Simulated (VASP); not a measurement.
# TiAu (Pm-3m) in VASP: further runs

The runs below take TiAu through electric field gradients, with r2SCAN.

All numbers are computed with VASP 6.6.1; they aren't measurements. Logs are shortened: lines on timing, memory, paths and dates and some standing lists are left out, and cuts for length are marked.

## Step 1: The cell of the first run

Symmetry: Pm-3m, No. 221, cubic system. The conventional cell has a = 2.583 Å, b = 2.583 Å, c = 2.583 Å, α = 90.00°, β = 90.00°, γ = 90.00°. Around Ti (site symmetry m-3m) lie 8 Au at 2.24 Å. Au (site symmetry m-3m) has 8 Ti at 2.24 Å as nearest neighbours.

Measurements of this composition are mostly on another form, of space group No. 51.

## Step 2: Electric field gradients, r2SCAN (volume scaled by 0.5, PAW files)

The input, POSCAR:

```
TiAu
1.0
    2.5827015116      0.0000000000      0.0000000000
    0.0000000000      2.5827015116      0.0000000000
    0.0000000000      0.0000000000      2.5827015116
Ti Au
1 1
Direct
    0.5000000000      0.5000000000      0.5000000000
    0.0000000000      0.0000000000      0.0000000000
```

The input, INCAR.step1:

```
  PREC = Accurate
  ENCUT = 520
  ISMEAR = -1
  SIGMA = 0.05
  LREAL = F
  LASPH = T
  NELM = 100
  NBANDS = 18
  GGA = PE
  ALGO = Normal
  EDIFF = 1E-4
  LWAVE = T
  LCHARG = F
```

The input, INCAR.step2:

```
  PREC = Accurate
  ENCUT = 520
  EDIFF = 1E-8
  ISMEAR = -1
  SIGMA = 0.05
  LREAL = F
  LASPH = T
  NELM = 100
  ALGO = Normal
  ISIF = 2
  LWAVE = F
  LCHARG = F
  METAGGA = R2SCAN
  LMIXTAU = T
  LEFG = T
  NBANDS = 18
  ISTART = 1
```

The input, KPOINTS:

```
regular mesh
0
Gamma
  11 11 11
```

Potentials or basis: VASP PAW PBE potentials, release 64 (Ti_sv, Au).

On the command line:

```sh
$ cat potpaw_PBE.64/Ti_sv/POTCAR potpaw_PBE.64/Au/POTCAR > POTCAR
$ cp INCAR.step1 INCAR
$ mpirun -np 1 vasp_std > vasp.out
$ cp INCAR.step2 INCAR
$ mpirun -np 1 vasp_std > vasp.out
```

OUTCAR:

```text
PREC = Accurate
   ENCUT = 520
   EDIFF = 1E-8
   ISMEAR = -1
   LREAL = F
   LASPH = T
   NELM = 100
   ISIF = 2
   METAGGA = R2SCAN
   ISTART = 1

 ion  position               nearest neighbor table
   1  0.500  0.500  0.500-   2 2.24   2 2.24   2 2.24   2 2.24   2 2.24   2 2.24   2 2.24   2 2.24

   2  0.000  0.000  0.000-   1 2.24   1 2.24   1 2.24   1 2.24   1 2.24   1 2.24   1 2.24   1 2.24

  LATTYP: Found a simple cubic cell.
 ALAT       =     2.5827015116

  Lattice vectors:

 A1 = (   2.5827015116,   0.0000000000,   0.0000000000)
 A2 = (   0.0000000000,   2.5827015116,   0.0000000000)
 A3 = (   0.0000000000,   0.0000000000,   2.5827015116)

Analysis of symmetry for initial positions (statically):
=====================================================================
 Subroutine PRICEL returns:
 Original cell was already a primitive cell.

 Routine SETGRP: Setting up the symmetry group for a
 simple cubic supercell.

 Subroutine GETGRP returns: Found 48 space group operations
 (whereof 48 operations were pure point group operations)
 out of a pool of 48 trial point group operations.

The static configuration has the point symmetry O_h .

Analysis of symmetry for dynamics (positions and initial velocities):
=====================================================================
 Subroutine PRICEL returns:
 Original cell was already a primitive cell.

 Routine SETGRP: Setting up the symmetry group for a
 simple cubic supercell.

 Subroutine GETGRP returns: Found 48 space group operations
 (whereof 48 operations were pure point group operations)
 out of a pool of 48 trial point group operations.

The dynamic configuration has the point symmetry O_h .

 Subroutine INISYM returns: Found 48 space group operations
 (whereof 48 operations are pure point group operations),
 and found     1 'primitive' translations

----------------------------------------------------------------------------------------

                                     Primitive cell

  volume of cell :      17.2275

  direct lattice vectors                    reciprocal lattice vectors
     2.582701512  0.000000000  0.000000000     0.387191472  0.000000000  0.000000000
     0.000000000  2.582701512  0.000000000     0.000000000  0.387191472  0.000000000
     0.000000000  0.000000000  2.582701512     0.000000000  0.000000000  0.387191472

  length of vectors
[... 115 lines left out ...]
  volume of cell :       17.23
 maximum number of plane-waves:       476
 NGX is ok and might be reduce to    20
   NGX =  9   NGY =  9   NGZ =  9

 number of electron      22.9999999 magnetization

 Free energy of the ion-electron system (eV)
  ---------------------------------------------------
  ext. energy  EPLUGINS =         0.00000000
  ---------------------------------------------------
  free energy    TOTEN  =       -50.39295603 eV

  energy without entropy =      -50.37987488  energy(sigma->0) =      -50.38641545

 E-fermi :  22.4711     XC(G=0): -17.8276

 val. band max:       22.4528158738   @ k =   0.3636   0.2727   0.2727
 cond. band min:      22.4778878768   @ k =   0.2727   0.2727   0.0909
 fundamental gap:      0.0250720030
 Fermi energy:        22.4710932400

 k-point     1 :       0.0000    0.0000    0.0000
  band No.  band energies     occupation
      1     -36.6778      2.00000
      2     -11.4936      2.00000
      3     -11.4936      2.00000
      4     -11.4936      2.00000
      5       7.9401      2.00000
      6       7.9401      2.00000
[... 481 lines left out ...]
      5       9.2651      2.00000
      6      10.3463      2.00000
[... 10 lines left out ...]
     17      39.4963      0.00000
     18      40.6794      0.00000

 [... further k-points ...]
[... 5 lines left out ...]
  --------------------------------------------------------------------------------------
  -------------------------------------------------------------------------------------
  Total       50.9471788     50.9471788     50.9471788      0.0000000      0.0000000     -0.0000000
  in kB     4738.1420039   4738.1420039   4738.1420039      0.0000000      0.0000000     -0.0000000
  external PRESSURE =    4738.1420039 kB  Pullay stress =       0.0000000 kB

 VOLUME and BASIS-vectors are now :
 -----------------------------------------------------------------------------
  energy-cutoff  :      520.00
  volume of cell :       17.23
      direct lattice vectors                 reciprocal lattice vectors
     2.582701512  0.000000000  0.000000000     0.387191472  0.000000000  0.000000000
     0.000000000  2.582701512  0.000000000     0.000000000  0.387191472  0.000000000
     0.000000000  0.000000000  2.582701512     0.000000000  0.000000000  0.387191472

 POSITION                                       TOTAL-FORCE (eV/Angst)
 -----------------------------------------------------------------------------------
      1.29135      1.29135      1.29135         0.000000      0.000000      0.000000
      0.00000      0.00000      0.00000         0.000000      0.000000      0.000000
 -----------------------------------------------------------------------------------
    total drift:                               -0.000000      0.000000      0.000000

  FREE ENERGIE OF THE ION-ELECTRON SYSTEM (eV)
  ---------------------------------------------------
  free  energy   TOTEN  =       -50.3929560290 eV

  energy  without entropy=      -50.3798748764  energy(sigma->0) =      -50.38641545

 Electric field gradients (V/A^2)
---------------------------------------------------------------------
 ion       V_xx      V_yy      V_zz      V_xy      V_xz      V_yz
---------------------------------------------------------------------
   1       0.000     0.000    -0.000    -0.000     0.000     0.000
   2      -0.000    -0.000     0.000    -0.000     0.000     0.000
---------------------------------------------------------------------

 Electric field gradients after diagonalization (V/A^2)
 (convention: |V_zz| > |V_xx| > |V_yy|)
----------------------------------------------------------------------
 ion       V_xx      V_yy      V_zz     asymmetry (V_yy - V_xx)/ V_zz
----------------------------------------------------------------------
   1       0.000     0.000    -0.000       0.365
   2      -0.000    -0.000     0.000       0.172
----------------------------------------------------------------------

           NMR quadrupolar parameters

 Cq : quadrupolar parameter    Cq=e*Q*V_zz/h
 eta: asymmetry parameters     (V_yy - V_xx)/ V_zz
 Q  : nuclear electric quadrupole moment in mb (millibarn)
----------------------------------------------------------------------
 ion       Cq(MHz)       eta       Q (mb)
----------------------------------------------------------------------
   1      -0.000       0.365       1.000
   2       0.000       0.172       1.000
----------------------------------------------------------------------
```

Wall time 47 s (1 thread of Intel Xeon 6975P-C (Granite Rapids), shared host); peak memory 0.14 GiB.

Results:

* Free energy: -50.3930 eV
* Pressure: 473.8 GPa
* Band gap on the k mesh: none (metal or under the smearing width)

Electric field gradients, principal values (V/Å²):
| atom | Vxx | Vyy | Vzz |
| --- | --- | --- | --- |
| 1 Ti | 0.000 | 0.000 | 0.000 |
| 2 Au | 0.000 | 0.000 | 0.000 |

Caveat: the cell as given lies far from equilibrium; so large a pressure means that the cell lies far from this level's equilibrium, or that cutoff or potentials fall short; the potentials were made for another functional, which shifts forces and pressure. Spin-orbit coupling is left out, which matters for the levels of Au.

## Step 3: Electric field gradients, r2SCAN (volume scaled by 0.6, PAW files)

The input, POSCAR:

```
TiAu
1.0
    2.7445298929      0.0000000000      0.0000000000
    0.0000000000      2.7445298929      0.0000000000
    0.0000000000      0.0000000000      2.7445298929
Ti Au
1 1
Direct
    0.5000000000      0.5000000000      0.5000000000
    0.0000000000      0.0000000000      0.0000000000
```

The input, INCAR.step1:

```
ALGO = Normal
EDIFF = 1E-4
ENCUT = 520
GGA = PE
ISMEAR = -1
LASPH = T
LCHARG = F
LREAL = F
LWAVE = T
NBANDS = 18
NELM = 100
PREC = Accurate
SIGMA = 0.05
```

The input, INCAR.step2:

```
ALGO = Normal
EDIFF = 1E-8
ENCUT = 520
ISIF = 2
ISMEAR = -1
ISTART = 1
LASPH = T
LCHARG = F
LEFG = T
LMIXTAU = T
LREAL = F
LWAVE = F
METAGGA = R2SCAN
NBANDS = 18
NELM = 100
PREC = Accurate
SIGMA = 0.05
```

The input, KPOINTS:

```
k-points
0
Gamma
  11 11 11
```

Potentials or basis: VASP PAW PBE potentials, release 64 (Ti_sv, Au).

On the command line:

```sh
$ cat potpaw_PBE.64/Ti_sv/POTCAR potpaw_PBE.64/Au/POTCAR > POTCAR
$ cp INCAR.step1 INCAR
$ mpirun -np 1 vasp_std > vasp.out
$ cp INCAR.step2 INCAR
$ mpirun -np 1 vasp_std > vasp.out
```

OUTCAR:

```text
EDIFF = 1E-8
   ENCUT = 520
   ISIF = 2
   ISMEAR = -1
   ISTART = 1
   LASPH = T
   LREAL = F
   METAGGA = R2SCAN
   NELM = 100
   PREC = Accurate

 ion  position               nearest neighbor table
   1  0.500  0.500  0.500-   2 2.38   2 2.38   2 2.38   2 2.38   2 2.38   2 2.38   2 2.38   2 2.38

   2  0.000  0.000  0.000-   1 2.38   1 2.38   1 2.38   1 2.38   1 2.38   1 2.38   1 2.38   1 2.38

  LATTYP: Found a simple cubic cell.
 ALAT       =     2.7445298929

  Lattice vectors:

 A1 = (   2.7445298929,   0.0000000000,   0.0000000000)
 A2 = (   0.0000000000,   2.7445298929,   0.0000000000)
 A3 = (   0.0000000000,   0.0000000000,   2.7445298929)

Analysis of symmetry for initial positions (statically):
=====================================================================
 Subroutine PRICEL returns:
 Original cell was already a primitive cell.

 Routine SETGRP: Setting up the symmetry group for a
 simple cubic supercell.

 Subroutine GETGRP returns: Found 48 space group operations
[... 693 lines left out ...]
     2.744529893  0.000000000  0.000000000     0.364361125  0.000000000  0.000000000
     0.000000000  2.744529893  0.000000000     0.000000000  0.364361125  0.000000000
     0.000000000  0.000000000  2.744529893     0.000000000  0.000000000  0.364361125

 POSITION                                       TOTAL-FORCE (eV/Angst)
 -----------------------------------------------------------------------------------
      1.37226      1.37226      1.37226         0.000000      0.000000      0.000000
      0.00000      0.00000      0.00000         0.000000      0.000000      0.000000
 -----------------------------------------------------------------------------------
    total drift:                               -0.000000      0.000000      0.000000

  FREE ENERGIE OF THE ION-ELECTRON SYSTEM (eV)
  ---------------------------------------------------
  free  energy   TOTEN  =       -57.7625091820 eV

  energy  without entropy=      -57.7441275510  energy(sigma->0) =      -57.75331837

 Electric field gradients (V/A^2)
---------------------------------------------------------------------
 ion       V_xx      V_yy      V_zz      V_xy      V_xz      V_yz
---------------------------------------------------------------------
   1       0.000    -0.000    -0.000     0.000    -0.000    -0.000
   2      -0.000    -0.000    -0.000     0.000     0.000    -0.000
---------------------------------------------------------------------

 Electric field gradients after diagonalization (V/A^2)
 (convention: |V_zz| > |V_xx| > |V_yy|)
----------------------------------------------------------------------
 ion       V_xx      V_yy      V_zz     asymmetry (V_yy - V_xx)/ V_zz
----------------------------------------------------------------------
   1      -0.000     0.000    -0.000      -0.821
   2      -0.000    -0.000    -0.000      -0.051
----------------------------------------------------------------------

           NMR quadrupolar parameters

 Cq : quadrupolar parameter    Cq=e*Q*V_zz/h
 eta: asymmetry parameters     (V_yy - V_xx)/ V_zz
 Q  : nuclear electric quadrupole moment in mb (millibarn)
----------------------------------------------------------------------
 ion       Cq(MHz)       eta       Q (mb)
----------------------------------------------------------------------
   1      -0.000      -0.821       1.000
   2      -0.000      -0.051       1.000
----------------------------------------------------------------------
```

It took 40 s on 1 thread of Intel Xeon 6975P-C (Granite Rapids), shared host; peak memory 0.15 GiB.

Results:

```yaml
Free_energy: -57.7625 eV
Pressure: 239.3 GPa
Band_gap_on_the_k_mesh: none (metal or under the smearing width)
```

Levels at points of the mesh, in eV from the Fermi level:
```csv
k point,band 8,band 9,band 10,band 11,band 12,band 13,band 14,band 15,band 16,band 17
"(0.00, 0.00, 0.00)",-6.95,-6.95,-6.95,0.54,0.54,4.07,4.07,4.07,10.34,10.34
```

Electric field gradients, principal values (V/Å²):
```
atom    Vxx    Vyy    Vzz
1 Ti  0.000  0.000  0.000
2 Au  0.000  0.000  0.000
```

Caveat: the cell as given lies far from equilibrium; so large a pressure means that the cell lies far from this level's equilibrium, or that cutoff or potentials fall short; the potentials were made for another functional, which shifts forces and pressure. The run has no spin-orbit coupling, so splittings on Au are missing.

(Continued in part 2 of 3.)
